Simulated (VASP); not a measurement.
The system is LuRu3C.

```
Lu Ru C
1.0
     4.10245    0.00000    0.00000
     0.00000    4.10245    0.00000
     0.00000    0.00000    4.10245
Lu Ru C
1 3 1
Direct
  0.50000 0.50000 0.50000
  0.50000 0.00000 0.00000
  0.00000 0.50000 0.00000
  0.00000 0.00000 0.50000
  0.00000 0.00000 0.00000
```

The cell comes from a database or a generator and needn't be the stable form of this composition.

| Property | Result |
| --- | --- |
| Program | VASP 6.6.1 |
| Task | relaxation of cell and atoms |
| Functional | PBEsol |
| Potentials or basis | VASP PAW PBE potentials, release 64 (Lu, Ru_pv, C) |
| Cutoff | 600 eV |
| k mesh | 6 × 6 × 6 |
| Occupations | methfessel-paxton, width 0.1 eV |
| Spin | no spin polarisation |

At the start: pressure -3.6 GPa; volume 13.81 Å³/atom.

Q: How do energy, volume and symmetry change on relaxing?

A: Over 3 steps the energy falls by 2.3 meV/atom and the volume is 13.61 Å³/atom (-1.5 %); space group Pm-3m (No. 221, to 0.05 Å).

Step by step:
```
step  energy change (eV)  largest force (eV/Å)  pressure (GPa)  volume (Å³)
   1              0.0000                0.0000           -3.56        69.04
   2              0.0375                0.0000            8.05        66.02
   3             -0.0114                0.0000           -0.02        68.04
```

Final structure:
```cif
data_structure
_symmetry_space_group_name_H-M 'P 1'
_symmetry_Int_Tables_number 1
_cell_length_a 4.0824
_cell_length_b 4.0824
_cell_length_c 4.0824
_cell_angle_alpha 90.000
_cell_angle_beta 90.000
_cell_angle_gamma 90.000
_cell_volume 68.04
loop_
_atom_site_label
_atom_site_type_symbol
_atom_site_fract_x
_atom_site_fract_y
_atom_site_fract_z
_atom_site_occupancy
Lu1 Lu 0.50000 0.50000 0.50000 1
Ru1 Ru 0.50000 0.00000 0.00000 1
Ru2 Ru 0.00000 0.50000 0.00000 1
Ru3 Ru 0.00000 0.00000 0.50000 1
C1 C 0.00000 0.00000 0.00000 1
```

Caveat: the PAW data sets were made with another functional, which shifts forces and pressure a little.

The PBEsol cell relaxation behind this (5 atoms in its input) needed 2.1 min on one MPI rank of Intel Xeon Platinum 8559C (Emerald Rapids). Command: `mpirun -np 1 vasp_std > vasp.out`. The host was shared, so the time is rough.
